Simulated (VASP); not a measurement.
# Pd, density of states: which settings are enough?

Pd, Fm-3m (no. 225), 1 atom in the cell. PBEsol; PAW potentials Pd (PBE set). VASP 6.6.1.

Wanted: density of states by 0.5 eV bins within 8 %; centre of the states within 12 eV below the valence top within 0.03 eV; states at the Fermi level within 8 %.

What the run is for: density of states; Accuracy asked: standard; k mesh of the density: 13 × 13 × 13.

POSCAR:
```
Pd
1.0
    0.0000000000      1.9465000000      1.9465000000
    1.9465000000      0.0000000000      1.9465000000
    1.9465000000      1.9465000000      0.0000000000
Pd
1
Direct
    0.0000000000      0.0000000000      0.0000000000
```

The series start from Plane-wave cutoff (eV): 290; k-point mesh: 16 × 16 × 16; Energy points (NEDOS): 2001; Occupations for the DOS: ISMEAR=-5; Electronic threshold (eV): 1e-6; Precision mode (PREC): Accurate. Each series keeps the choices made before it, and each single choice may use up half of a tolerance.

## Plane-wave cutoff (eV)

| Plane-wave cutoff (eV) | Density of states by 0.5 eV bins, largest deviation against the largest value | Centre of the states within 12 eV below the valence top (eV) | States at the Fermi level (states/eV/atom) | Time (s) |
|---|---|---|---|---|
| 200 | 9.2 % | -2.568 | 2.919 | 32 |
| 250 | 0.19 % | -2.623 | 2.519 | 27 |
| 290 | 0.42 % | -2.626 | 2.553 | 25 |
| 320 | 0.26 % | -2.625 | 2.553 | 30 |
| 400 | 0.06 % | -2.624 | 2.549 | 44 |
| 500 (reference) | 0 % | -2.624 | 2.549 | 57 |

Chosen: 250, the loosest value from which every tighter one stays within half of the tolerance.

## k-point mesh

| k-point mesh | Density of states by 0.5 eV bins, largest deviation against the largest value | Centre of the states within 12 eV below the valence top (eV) | States at the Fermi level (states/eV/atom) | Time (s) |
|---|---|---|---|---|
| 7 × 7 × 7 | 20 % | -2.625 | 2.169 | 15 |
| 8 × 8 × 8 | 18 % | -2.595 | 2.415 | 13 |
| 10 × 10 × 10 | 8 % | -2.610 | 2.402 | 16 |
| 13 × 13 × 13 | 5.6 % | -2.616 | 2.571 | 21 |
| 16 × 16 × 16 | 3.2 % | -2.623 | 2.519 | 27 |
| 19 × 19 × 19 | 1.3 % | -2.627 | 2.664 | 29 |
| 24 × 24 × 24 | 0.49 % | -2.631 | 2.668 | 48 |
| 28 × 28 × 28 (reference) | 0 % | -2.626 | 2.66 | 56 |

Chosen: 19 × 19 × 19.

## Energy points (NEDOS)

| Energy points (NEDOS) | Density of states by 0.5 eV bins, largest deviation against the largest value | Centre of the states within 12 eV below the valence top (eV) | States at the Fermi level (states/eV/atom) | Time (s) |
|---|---|---|---|---|
| 301 | 2.8 % | -2.646 | 2.748 | 27 |
| 501 | 1.1 % | -2.634 | 2.744 | 27 |
| 1001 | 0.35 % | -2.635 | 2.668 | 28 |
| 2001 | 0.16 % | -2.627 | 2.664 | 29 |
| 4001 (reference) | 0 % | -2.623 | 2.701 | 24 |

Chosen: 501.

## Occupations for the DOS

| Occupations for the DOS | Density of states by 0.5 eV bins, largest deviation against the largest value | Centre of the states within 12 eV below the valence top (eV) | States at the Fermi level (states/eV/atom) | Time (s) |
|---|---|---|---|---|
| ISMEAR=-5 | 0 % | -2.634 | 2.744 | 27 |
| ISMEAR=-4 | 0 % | -2.634 | 2.744 | 20 |
| ISMEAR=0 SIGMA=0.05 | 5.7 % | -2.668 | 3.099 | 20 |
| ISMEAR=0 SIGMA=0.1 | 5 % | -2.643 | 2.628 | 20 |
| ISMEAR=-15 SIGMA=0.025 | 0.94 % | -2.638 | 2.744 | 20 |
| ISMEAR=1 SIGMA=0.1 | 5.4 % | -2.668 | 2.809 | 26 |

Chosen: ISMEAR=-4; it saves 6.9 s, which is within the noise of a shared host, so ISMEAR=-5 would do as well.

## Electronic threshold (eV)

| Electronic threshold (eV) | Density of states by 0.5 eV bins, largest deviation against the largest value | Centre of the states within 12 eV below the valence top (eV) | States at the Fermi level (states/eV/atom) | Time (s) |
|---|---|---|---|---|
| 0.001 | 0.024 % | -2.634 | 2.756 | 18 |
| 0.0001 | 0.024 % | -2.634 | 2.756 | 18 |
| 1e-5 | 0.004 % | -2.634 | 2.744 | 25 |
| 1e-6 (reference) | 0 % | -2.634 | 2.744 | 20 |

Chosen: 0.001.

## Precision mode (PREC)

| Precision mode (PREC) | Density of states by 0.5 eV bins, largest deviation against the largest value | Centre of the states within 12 eV below the valence top (eV) | States at the Fermi level (states/eV/atom) | Time (s) |
|---|---|---|---|---|
| Normal | 0.004 % | -2.634 | 2.756 | 14 |
| Accurate (reference) | 0 % | -2.634 | 2.756 | 18 |

Chosen: Normal.

## All choices together

| Input | Density of states by 0.5 eV bins, largest deviation against the largest value | Centre of the states within 12 eV below the valence top (eV) | States at the Fermi level (states/eV/atom) | Time (s) |
|---|---|---|---|---|
| defaults for smearing, thresholds and mesh (naive) | 32 % | -2.625 | 2.017 | 24 |
| chosen settings | 1.2 % | -2.634 | 2.756 | 14 |
| reference settings throughout | 0 % | -2.626 | 2.647 | 94 |

The tolerance is met.

## The input

INCAR.step1:
```
GGA = PS ; ISMEAR = 1
SIGMA = 0.1 ; LWAVE = F
LCHARG = T ; NBANDS = 19
PREC = Normal ; LASPH = T
LREAL = F ; ALGO = Normal
EDIFF = 0.001 ; NELM = 120
GGA_COMPAT = F ; ENCUT = 250
LMAXMIX = 4
```

INCAR.step2, as INCAR.step1 but for:
```
- ISMEAR = 1
- SIGMA = 0.1
- LCHARG = T
+ ISMEAR = -4
+ LCHARG = F
+ NEDOS = 501
+ LORBIT = 11
+ EMIN = -4.3468
+ EMAX = 17.6532
+ ICHARG = 11
```

KPOINTS.step1:
```
k-points
0
Gamma
  13 13 13
```

KPOINTS.step2:
```
Automatic mesh
0
Gamma
  19 19 19
  0 0 0
```

Commands (each step's output is kept before the next begins):
```
cat potpaw_PBE.64/Pd/POTCAR > POTCAR
cp INCAR.step1 INCAR
cp KPOINTS.step1 KPOINTS
mpirun -np 1 vasp_std > vasp.out
cp INCAR.step2 INCAR
cp KPOINTS.step2 KPOINTS
mpirun -np 1 vasp_std > vasp.out
```

The chosen input took VASP 6.6.1 14 s on 1 core (AMD EPYC 7R43 (Zen 3)), a shared host.

## An input that fails: tetrahedra on too few k points

VASP's message: IBZKPT: tetrahedron method fails for NKPT<4. NKPT = 1.

k mesh: 16 × 16 × 16 becomes 1 × 1 × 1.

Changed tags against the starting input:
```
(step 2)
- NELM = 120
+ NELM = 58
```
